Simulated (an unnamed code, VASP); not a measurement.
## Cross-check of LaGaBiAs between VASP and the unnamed code

Aim: how closely do two programs agree when they are given the same cell, functional and k mesh? The cell is invented: As first built, before any earlier steps moved the atoms: it takes the InGaAs2 structure with some of its atoms replaced by other elements, volume scaled by an estimate. It may not be a known or stable phase. The cell comes out of the VASP series on this material, whose earlier steps may have relaxed, scaled or displaced it; both programs get it as it stands.

Program: the unnamed code. Level of theory: plane waves, with VASP 6.6.1 beside it; band structure at r2SCAN with D4, single point at r2SCAN with D4 and electric field gradients at r2SCAN with D4. Results are calculated unless marked as measured.

### Step 1. Set-up

It takes space group R3m (No. 160, trigonal). Conventional cell: a = 4.306 Å, b = 4.306 Å, c = 24.860 Å, α = 90.00°, β = 90.00°, γ = 120.00°. Nearest to Bi lie 1 Ga at 2.73 Å and 3 La at 3.09 Å. La has 1 As at 3.03 Å and 3 Bi at 3.09 Å nearest. As has 3 Ga at 2.58 Å and 1 La at 3.03 Å nearest. Nearest to Ga lie 3 As at 2.58 Å and 1 Bi at 2.73 Å. As first built, before any earlier steps moved the atoms: sites of the InGaAs2 structure (space group 160) filled with other elements, volume scaled by an estimate. Farther neighbours are not listed.

### Step 2. The unnamed code: band structure, r2SCAN with D4

The unnamed code runs on its default PAW (the set named soft_2) files.

Levels along a path test the potential and the projectors away from the mesh points.

input.yaml reads:

```yaml
crystal:
  lattice:
    - [2.1532386967, 1.2431726412, 8.2865368451]
    - [-2.1532386967, 1.2431726412, 8.2865368451]
    - [0.0, -2.4863452822, 8.2865368451]
  atoms:
    - { symbol: Bi, position: [0.0189236678, 0.0189236678, 0.0189236678] }
    - { symbol: La, position: [0.6120083952, 0.6120083952, 0.6120083952] }
    - { symbol: As, position: [0.4902051765, 0.4902051765, 0.4902051765] }
    - { symbol: Ga, position: [0.1288637606, 0.1288637606, 0.1288637606] }
hamiltonian:
  xc: r2scan
  pseudopotentials: { kind: paw }
  dispersion: d4
kpoints:
  mp_grid: { grid: [6, 6, 6] }
  band_path:
    path:
      - [0.0, 0.0, 0.0]
      - [0.13333, 0.0, 0.0]
      - [0.3, 0.0, 0.0]
      - [0.46667, 0.0, 0.0]
      - [0.5, 0.03633, -0.03633]
      - [0.5, 0.09689, -0.09689]
      - [0.5, 0.15745, -0.15745]
      - [0.77588, 0.5, 0.22412]
      - [0.66978, 0.5, 0.33022]
      - [0.56367, 0.5, 0.43633]
      - [0.46667, 0.46667, 0.46667]
      - [0.3, 0.3, 0.3]
      - [0.13333, 0.13333, 0.13333]
      - [0.0, 0.0, 0.0]
      - [0.11361, 0.0, -0.11361]
      - [0.2045, 0.0, -0.2045]
      - [0.31811, 0.0, -0.31811]
      - [0.62733, 0.37267, 0.0]
      - [0.57428, 0.42572, 0.0]
      - [0.52122, 0.47878, 0.0]
      - [0.52122, 0.52122, 0.02422]
      - [0.57428, 0.57428, 0.08478]
      - [0.62733, 0.62733, 0.14534]
      - [0.64855, 0.64855, 0.20289]
      - [0.5955, 0.5955, 0.309]
      - [0.54244, 0.54244, 0.41511]
      - [0.5, 0.0, 0.0]
      - [0.60611, 0.11361, 0.11361]
      - [0.71222, 0.22722, 0.22722]
      - [0.81833, 0.34084, 0.34084]
    npoints: 1
scf:
  occupations: { method: fermi_dirac, width: 0.05 }
  n_extra_bands: 8
output:
  forces: true
  stress: true
  eigenvalues: true
```

Run with:

```sh
dft run input.yaml --threads 2 --pin off --max-ram 4608MiB --backend cpu --events-out ev --progress --plain --runs-dir out
```

Numbers of over 12 decimals in the logs are rounded to 6 here.

Log:

```text
basis.fft_grid_basis auto: the FFT boxes are laid along the combinations [[1, 0, -1], [0, 1, -1], [0, 0, 1]] of the cell's own vectors, 4.306, 4.306 and 8.652 Å long. The dense box has 32×32×64 points. Along the cell's own vectors, as sized, it would have 64×64×64, 4.00 times as many. Of the 6 symmetry operations that the crystal satisfies within crystal.symmetry.tolerance (time reversal apart; of a slab, those that  [...]
scf.n_extra_bands = 8 over 27 filled bands (N_el = 54.0): the run solves 35 bands
Engine: dft, aarch64-unknown-linux-gnu
Pseudopotentials: kind: paw
Pseudopotential: Bi, paw, valence charge 15, recommended cutoff 500 eV (meta_gga), Bi.paw
Pseudopotential: La, paw, valence charge 11, recommended cutoff 500 eV (meta_gga), La.paw
Pseudopotential: As, paw, valence charge 15, recommended cutoff 500 eV (meta_gga), As.paw
Pseudopotential: Ga, paw, valence charge 13, recommended cutoff 500 eV (meta_gga), Ga.paw
Functional definition: r2SCAN
  parameter k0 = 0.174
  parameter k1 = 0.065
  parameter a1 = 4.9479
  exchange = r2scan_x(k0 = k0, k1 = k1, a1 = a1)
  correlation = r2scan_c
Crystal: 4 atoms, lattice volume = 133.091 Å³
Basis set: ecut = 500 eV, 3391 PW (Γ), FFT grids on a1−a3, a2−a3, a3, exchange–correlation on 128×128×256 points (64 copies of the dense FFT grid, shifted against one another)
Bands: 35, of which v1, the nominal top of the filled ones, is band 27 counted from 1 (26 counted from 0)
Symmetry: 6 space group operations
Space group: R3m (ITA 160), of the structure as read, at distance tolerance 5.1e-5 Å
k-points: 32 of 216 (time reversal used)
Non-local potential: Bi, projectors of the file, l = 0: 2, l = 1: 2, l = 2: 2, l = 3: 2
Non-local potential: La, projectors of the file, l = 0: 3, l = 1: 2, l = 2: 2, l = 3: 3
Non-local potential: As, projectors of the file, l = 0: 2, l = 1: 2, l = 2: 3, l = 3: 1
Non-local potential: Ga, projectors of the file, l = 0: 2, l = 1: 2, l = 2: 3, l = 3: 1
PAW form: soft (Blöchl's): semilocal exchange-correlation on the pseudo side does not see the compensation charge
PAW frozen core: Bi, regenerated for the run's functional (the file was generated under x = pbe(κ = 0.804, μ = 0.219515), c = pbe(β = 0.066725))
PAW frozen core: La, regenerated for the run's functional (the file was generated under x = pbe(κ = 0.804, μ = 0.219515), c = pbe(β = 0.066725))
PAW frozen core: As, regenerated for the run's functional (the file was generated under x = pbe(κ = 0.804, μ = 0.219515), c = pbe(β = 0.066725))
PAW frozen core: Ga, regenerated for the run's functional (the file was generated under x = pbe(κ = 0.804, μ = 0.219515), c = pbe(β = 0.066725))
PAW one-centre angular grid: Bi, 590 points (default); XC on 160 Gauss nodes
PAW one-centre angular grid: La, 974 points (default); XC on 160 Gauss nodes
PAW one-centre angular grid: As, 590 points (default); XC on 160 Gauss nodes
PAW one-centre angular grid: Ga, 590 points (default); XC on 160 Gauss nodes
Initial density: superposition of atomic densities (neutral atoms: chi_scale 0, normalization atom), corrected by the library's trained network
Initial wavefunctions: pseudopotential atomic-orbital guess
Functional: x = r2scan, c = r2scan; τ floored in thin density (d = 2e-4 eV/Å³)
SCF iter   1: F=—  HF=-27332.224033 eV  |F-HF|=—  |Δ(HF+E_count)|=         —  Δρ=8.45e-3  dr2=2.91e-1  dr2_τ=1.08e-2  ethr=1.77e-3  ⟨swp⟩=6.1  Hψ=4714  notcnv=0  defer=6
preconditioner: auto → LDOS  [insulator: Δε(μ)=0.561 eV  Ē_g=12.618 eV  σ=0.050 eV  W_gap=0.79  n_scr=30 (ndim 8)  ℏωp=18.2 eV  f_vac=0.034  D(μ)=0.97/eV (n_scr^D=2)  ε∞_Penn≈3.1  β→1.0]
SCF iter   2: F=—  HF=-27332.313918 eV  |F-HF|=—  |Δ(HF+E_count)|=   8.99e-2  Δρ=6.74e-3  dr2=4.40e-1  dr2_τ=4.21e-3  ethr=5.40e-4  ⟨swp⟩=4.5  Hψ=3083  notcnv=0  defer=70
SCF iter   3: F=—  HF=-27332.239187 eV  |F-HF|=—  |Δ(HF+E_count)|=   7.47e-2  Δρ=1.55e-3  dr2=1.11e-2  dr2_τ=1.69e-4  ethr=5.40e-4  ⟨swp⟩=3.8  Hψ=1930  notcnv=0  defer=70
SCF iter   4: F=—  HF=-27332.238344 eV  |F-HF|=—  |Δ(HF+E_count)|=   8.42e-4  Δρ=7.41e-4  dr2=7.91e-4  dr2_τ=1.97e-5  ethr=2.05e-5  ⟨swp⟩=2.1  Hψ=1949  notcnv=0  defer=71
SCF iter   5: F=—  HF=-27332.238549 eV  |F-HF|=—  |Δ(HF+E_count)|=   2.04e-4  Δρ=2.29e-4  dr2=6.06e-5  dr2_τ=2.79e-6  ethr=1.46e-6  ⟨swp⟩=2.0  Hψ=1709  notcnv=0  defer=70
SCF iter   6: F=—  HF=-27332.238636 eV  |F-HF|=—  |Δ(HF+E_count)|=   8.76e-5  Δρ=6.42e-5  dr2=9.51e-6  dr2_τ=2.85e-7  ethr=1.12e-7  ⟨swp⟩=2.0  Hψ=1803  notcnv=0  defer=70
SCF iter   7: F=—  HF=-27332.238638 eV  |F-HF|=—  |Δ(HF+E_count)|=   1.70e-6  Δρ=3.06e-5  dr2=1.17e-6  dr2_τ=3.91e-8  ethr=1.76e-8  ⟨swp⟩=2.0  Hψ=1730  notcnv=0  defer=70
SCF iter   8: F=—  HF=-27332.238639 eV  |F-HF|=—  |Δ(HF+E_count)|=   5.91e-7  Δρ=9.51e-6  dr2=1.62e-7  dr2_τ=4.16e-9  ethr=2.16e-9  ⟨swp⟩=2.1  Hψ=1761  notcnv=0  defer=70
SCF iter   9: F=-27332.238639 eV  HF=-27332.238639 eV  |F-HF|=3.00e-9  |Δ(HF+E_count)|=   8.39e-8  Δρ=2.23e-6  dr2=5.90e-9  dr2_τ=1.94e-10  ethr=1.85e-10  ⟨swp⟩=11.2  Hψ=5340  notcnv=0
SCF 1 converged in 9 iterations: F = -27332.238639 eV  dr2 = 5.90e-9
  greatest PAW one-centre occupation: 0.999 electrons in one spin orbital (limit 2), on the As atom at site 2 (counted from 0), in its partial waves of l = 2
NSCF: frozen V_eff on 30 k-points
SCF converged after 9 iterations
Free energy (F): -27332.238639 eV
Harris-Foulkes:  -27332.238639 eV  (|F-HF|=3.00e-9)
Internal energy: -27332.229453 eV  (E = F + TS)
E sigma→0 (E₀):  -27332.234046 eV
Entropy (-TS):   -0.009186 eV (-2.296 meV/atom)
Fermi energy:    7.847889 eV
--- Per-component energies (eV) ---
  E_band       = -558.257283
  E_kinetic    = 712.701500
  E_local      = -6764.152682  (includes V_loc(G=0)·N_el)
  E_nonlocal   = 409.744445
  E_hartree    = 3039.824628
  E_xc         = -407.565904
  E_vxc        = -458.178893  (∫ρ·V_xc dr)
  E_paw        = -19978.922906  (= ΣΔE_a)
  E_vpaw       = -564.640746  (= ΣTr[D̂ρ^β])
  E_aug_tail   = -0.000308  (compensation charges beyond the density's cutoff)
  E_vtau       = 26.621904  (kinetic-family band-sum trace: ∫τ·v_τ [+ j·A + Jᵃ·Aᵃ] dr)
  E_ewald      = -4342.229283
  E_disp       = -0.462525  (pairwise vdW)
  E_core_change = -1.166418  (= ΣΔE_core)
  E_smearing   = -0.009186  (= −TS)
  E_closure    = -0.000000  (closes the sum)
  Σ components = -27332.238639   (vs F -27332.238639, Δ=0.00e0)
--- Forces (eV/Å), atoms counted from 1 ---
  atom   1  Bi     0.00000000     0.00000000     0.02005329
  atom   2  La     0.00000000    -0.00000000    -0.01129520
  atom   3  As     0.00000000    -0.00000000    -0.00939742
  atom   4  Ga    -0.00000000     0.00000000     0.00067504
  max |Σ_I F_I| component: 3.57e-5 eV/Å
--- Stress (GPa, compression-positive) ---
        0.074114       0.000000       0.000000
        0.000000       0.074114       0.000000
        0.000000       0.000000       0.181181
  P = ⅓ Tr σ = 0.1098 GPa (1.098 kbar)
--- Band table (eV; the first three rows and the last of 32) ---
  k-point 0: bands = [... 23 lower, 6.5234, 6.5234, 7.1399, 7.5856, 7.5856, 9.5658, 9.9098, 9.9098, ... 4 higher]
  k-point 1: bands = [... 23 lower, 6.1412, 6.4175, 6.9001, 7.6952, 8.5661, 9.3707, 9.8122, 9.9727, ... 4 higher]
  k-point 2: bands = [... 23 lower, 5.5743, 6.0034, 6.5700, 7.7619, 8.5449, 9.1579, 9.5338, 9.9191, ... 4 higher]
  k-point 31: bands = [... 23 lower, 6.4511, 6.4511, 7.5476, 7.7002, 7.7002, 8.7674, 9.9016, 9.9896, ... 4 higher]
```

The job ended after 47 s (2 threads of Arm Neoverse N1, shared host; peak memory 0.71 GiB; 92 s of CPU time).

The column dr2 measures how far the density is from self-consistency, as an energy; F and HF (Harris–Foulkes) agree once it is small.

### Step 3. VASP: band structure, r2SCAN with D4

The same cell, functional, mesh and smearing now go to VASP, with its own data sets and cutoff.

Lines of VASP's logs that name or quote its potential files are left out.

INCAR reads:

```
SYSTEM = LaGaBiAs
PREC = Accurate
ENCUT = 400
EDIFF = 1E-06
NELM = 100
ISMEAR = -1
SIGMA = 0.05
LREAL = .FALSE.
ALGO = Normal
METAGGA = R2SCAN
IVDW = 13
VDW_S6 = 1
VDW_S8 = 0.6018749
VDW_A1 = 0.51559235
VDW_A2 = 5.77342911
LASPH = .TRUE.
NBANDS = 36
LORBIT = 11
LWAVE = .FALSE.
LCHARG = .FALSE.
KPAR = 2
```

POSCAR reads:

```
LaGaBiAs
1.0
    2.1532386967      1.2431726412      8.2865368451
   -2.1532386967      1.2431726412      8.2865368451
    0.0000000000     -2.4863452822      8.2865368451
Bi La As Ga
1 1 1 1
Direct
    0.0189236678      0.0189236678      0.0189236678
    0.6120083952      0.6120083952      0.6120083952
    0.4902051765      0.4902051765      0.4902051765
    0.1288637606      0.1288637606      0.1288637606
```

KPOINTS reads:

```
Automatic mesh
0
Gamma
6 6 6
0 0 0
```

KPOINTS_OPT reads:

```
Line mode
16
Line-mode
Reciprocal
  0.00000000   0.00000000   0.00000000 GAMMA
  0.50000000   0.00000000   0.00000000 L

  0.50000000   0.00000000   0.00000000 L
  0.50000000   0.18167131  -0.18167131 B1

  0.81832869   0.50000000   0.18167131 B
  0.50000000   0.50000000   0.50000000 Z

  0.50000000   0.50000000   0.50000000 Z
  0.00000000   0.00000000   0.00000000 GAMMA

  0.00000000   0.00000000   0.00000000 GAMMA
  0.34083565   0.00000000  -0.34083565 X

  0.65916435   0.34083565   0.00000000 Q
  0.50000000   0.50000000   0.00000000 F

  0.50000000   0.50000000   0.00000000 F
  0.65916435   0.65916435   0.18167131 P1

  0.65916435   0.65916435   0.18167131 P1
  0.50000000   0.50000000   0.50000000 Z

  0.50000000   0.00000000   0.00000000 L
  0.81832869   0.34083565   0.34083565 P
```

PAW data sets: Bi_d, La, As and Ga_d (PBE family, release 64).

Run with:

```sh
mpirun -np 2 vasp_std
```

Log:

```text
[banner, memory and clock lines left out]
running    2 mpi-ranks, on    1 nodes
 distrk:  each k-point on    1 cores,    2 groups
 distr:  one band on    1 cores,    1 groups

 POSCAR found type information on POSCAR BiLaAsGa
 POSCAR found :  4 types and       4 ions
|                                                                             |
|               ----> ADVICE to this user running VASP <----                  |
|                                                                             |
|     You enforced a specific xc type in the INCAR file but a different       |
|     [... a line on the potential file left out ...]
|     I HOPE YOU KNOW WHAT YOU ARE DOING!                                     |
|                                                                             |

 LDA part: xc-table for (None), standard interpolation
 POSCAR, INCAR and KPOINTS ok, starting setup
 FFT: planning ... GRIDC
 FFT: planning ... GRID_SOFT
 FFT: planning ... GRID
 WAVECAR not read
 entering main loop
       N       E                     dE             d eps       ncg     rms          rms(c)
DAV:   1     0.306655580011E+03    0.30666E+03   -0.15982E+04  2332   0.141E+03
DAV:   2    -0.546639018216E+02   -0.36132E+03   -0.32906E+03  2464   0.353E+02
DAV:   3    -0.119487833764E+03   -0.64824E+02   -0.62229E+02  2612   0.153E+02
DAV:   4    -0.124711550912E+03   -0.52237E+01   -0.51659E+01  4008   0.407E+01
DAV:   5    -0.124995187241E+03   -0.28364E+00   -0.28283E+00  3744   0.695E+00    0.487E+00
DAV:   6    -0.115610151085E+03    0.93850E+01   -0.29076E+00  3500   0.153E+01    0.266E+00
DAV:   7    -0.115575890102E+03    0.34261E-01   -0.93301E-01  3524   0.459E+00    0.143E+00
DAV:   8    -0.115594351386E+03   -0.18461E-01   -0.98534E-02  3668   0.176E+00    0.709E-01
DAV:   9    -0.115598965793E+03   -0.46144E-02   -0.31272E-02  4248   0.113E+00    0.185E-01
DAV:  10    -0.115599213856E+03   -0.24806E-03   -0.37754E-03  3560   0.343E-01    0.935E-02
DAV:  11    -0.115599279392E+03   -0.65536E-04   -0.61531E-04  3920   0.146E-01    0.496E-02
DAV:  12    -0.115599329295E+03   -0.49903E-04   -0.14529E-04  3792   0.600E-02    0.136E-02
DAV:  13    -0.115599334186E+03   -0.48912E-05   -0.21220E-05  4096   0.207E-02    0.758E-03
DAV:  14    -0.115599335821E+03   -0.16342E-05   -0.96435E-06  3416   0.141E-02    0.301E-03
DAV:  15    -0.115599336553E+03   -0.73257E-06   -0.33257E-06  2920   0.660E-03
   1 F= -.11606106E+03 E0= -.11605646E+03  d E =-.920612E-02
 Start KPOINTS_OPT (optional k-point list driver)
k-point batch [1-32\144]
       N       E                     dE             ncg
DAV:   1     0.545249260248E+03   -0.27027E+05     2324
DAV:   2    -0.111426935696E+05   -0.11688E+05     2412
DAV:   3    -0.132200554707E+05   -0.20774E+04     2568
DAV:   4    -0.133674816291E+05   -0.14743E+03     3856
DAV:   5    -0.133748611971E+05   -0.73796E+01     3892
DAV:   6    -0.133754135809E+05   -0.55238E+00     3828
DAV:   7    -0.133754375219E+05   -0.23941E-01     3676
DAV:   8    -0.133754391949E+05   -0.16729E-02     3852
DAV:   9    -0.133754392896E+05   -0.94697E-04     3740
DAV:  10    -0.133754392954E+05   -0.58406E-05     2008
DAV:  11    -0.133754392957E+05   -0.34730E-06     1540
[...]
k-point batch [129-144\144]
       N       E                     dE             ncg
DAV:   1     0.104655422780E+05   -0.17097E+05     1188
DAV:   2     0.463799077577E+04   -0.58276E+04     1204
DAV:   3     0.359515204573E+04   -0.10428E+04     1328
DAV:   4     0.352269635253E+04   -0.72456E+02     1872
DAV:   5     0.351861234434E+04   -0.40840E+01     1928
DAV:   6     0.351836119150E+04   -0.25115E+00     1844
DAV:   7     0.351834953430E+04   -0.11657E-01     1952
DAV:   8     0.351834891846E+04   -0.61584E-03     1848
DAV:   9     0.351834889590E+04   -0.22557E-04     1896
DAV:  10     0.351834889518E+04   -0.71767E-06      948
```

From OUTCAR (step 3):

```text
ion  position               nearest neighbor table
   1  0.019  0.019  0.019-   4 2.73   2 3.09   2 3.09   2 3.09
   2  0.612  0.612  0.612-   3 3.03   1 3.09   1 3.09   1 3.09
   3  0.490  0.490  0.490-   4 2.58   4 2.58   4 2.58   2 3.03
   4  0.129  0.129  0.129-   3 2.58   3 2.58   3 2.58   1 2.73

  LATTYP: Found a trigonal (rhomboedric) cell.
 ALAT       =     8.6515090005
 COS(alpha) =     0.8761116069

 Subroutine GETGRP returns: Found  6 space group operations
 (whereof  6 operations were pure point group operations)

The static configuration has the point symmetry C_3v.

 Found     32 irreducible k-points:

   k-points           NKPTS =     32   k-points in BZ     NKDIM =     32   number of bands    NBANDS=     36

   dimension x,y,z NGX =    56 NGY =   56 NGZ =   56
   dimension x,y,z NGXF=   112 NGYF=  112 NGZF=  112

   ENCUT  =  400.0 eV  29.40 Ry    5.42 a.u.  14.11 14.11 14.11*2*pi/ulx,y,z

   NELECT =      44.0000    total number of electrons

 k-points in reciprocal lattice and weights: Automatic mesh
   0.00000000  0.00000000  0.00000000       0.005
   0.16666667  0.00000000  0.00000000       0.028
   0.33333333  0.00000000  0.00000000       0.028
   0.50000000  0.00000000  0.00000000       0.014
   0.16666667  0.16666667  0.00000000       0.028
   0.33333333  0.16666667  0.00000000       0.056
   0.50000000  0.16666667  0.00000000       0.056
  -0.33333333  0.16666667 -0.00000000       0.056
  -0.16666667  0.16666667  0.00000000       0.028
[...]
-0.33333333  0.50000000  0.33333333       0.028
   0.50000000  0.50000000  0.50000000       0.005

 average (electrostatic) potential at core
       1-111.5663       2-105.3402       3 -54.1907       4 -70.7836

 E-fermi :   4.6308

 k-point     1 :       0.0000    0.0000    0.0000
  band No.  band energies     occupation
    ...
     19       3.3045      2.00000
     20       3.3045      2.00000
     21       3.9074      2.00000
     22       4.3706      1.98905
     23       4.3706      1.98905
     24       6.3688      0.00000
     25       6.7115      0.00000
     26       6.7116      0.00000
     27       6.8409      0.00000
     28       7.1357      0.00000
    ...

 k-point     2 :       0.1667    0.0000    0.0000
  band No.  band energies     occupation
    ...
     18       1.7345      2.00000
     19       2.9228      2.00000
     20       3.1997      2.00000
     21       3.6826      2.00000
     22       4.4790      1.90820
     23       5.3397      0.00000
     24       6.1623      0.00000
     25       6.6178      0.00000
     26       6.7800      0.00000
     27       6.9567      0.00000
    ...

 k-point     3 :       0.3333    0.0000    0.0000
  band No.  band energies     occupation
    ...
     18       1.6975      2.00000
     19       2.3563      2.00000
     20       2.7850      2.00000
     21       3.3473      2.00000
     22       4.5439      1.70077
     23       5.3252      0.00000
     24       5.9405      0.00000
     25       6.3211      0.00000
     26       6.7286      0.00000
     27       6.8696      0.00000
    ...

  DFT-D4 for vdW energy calculation

  Edisp (eV):   -0.46172

  Total      -0.01603    -0.01603    -0.01243     0.00000    -0.00000    -0.00000
  in kB      -0.19297    -0.19297    -0.14967     0.00000    -0.00000    -0.00000
  external pressure =       -0.18 kB  Pullay stress =        0.00 kB

  energy-cutoff  :      400.00
  volume of cell :      133.09
      direct lattice vectors                 reciprocal lattice vectors
     2.153238697  1.243172641  8.286536845     0.232208348  0.134065584  0.040225892
    -2.153238697  1.243172641  8.286536845    -0.232208348  0.134065584  0.040225892
     0.000000000 -2.486345282  8.286536845     0.000000000 -0.268131169  0.040225892

 POSITION                                       TOTAL-FORCE (eV/Angst)
 -----------------------------------------------------------------------------------
      0.00000      0.00000      0.47044         0.000000      0.000000      0.000690
      0.00000      0.00000     15.21429         0.000000     -0.000000     -0.000891
      0.00000      0.00000     12.18631         0.000000      0.000000      0.002637
      0.00000      0.00000      3.20350         0.000000     -0.000000     -0.002436
 -----------------------------------------------------------------------------------
    total drift:                                0.000000     -0.000005     -0.000361

  FREE ENERGIE OF THE ION-ELECTRON SYSTEM (eV)
  ---------------------------------------------------
  free  energy   TOTEN  =      -116.0610601137 eV

  energy  without entropy=     -116.0518539931  energy(sigma->0) =     -116.05645705

 total charge
# of ion       s       p       d       f       tot
--------------------------------------------------
    1        1.414   1.734   9.875   0.000  13.023
    2        2.010   5.630   0.813   0.120   8.574
    3        1.225   1.546   0.019   0.000   2.790
    4        0.874   0.630   9.971   0.000  11.475
--------------------------------------------------
tot          5.523   9.540  20.678   0.120  35.862

[... 3 further parts left out ...]
```

The run ends at a pressure of -0.02 GPa, with forces up to 0.0026 eV/Å.

(Continued in part 2 of 2.)

[Lines on the potential files, build, host, timing and source positions are cut from VASP's logs without a mark.]

[Logs are printed without paths, hosts, clocks, repeated set-up lines and the standing remarks that a program may print on its own settings, such as how far it seeks lower states.]

[Hosts, paths, dates, database ids (printed as entryN), source tags and the programs' standing remarks are cut or masked in the printed files.]
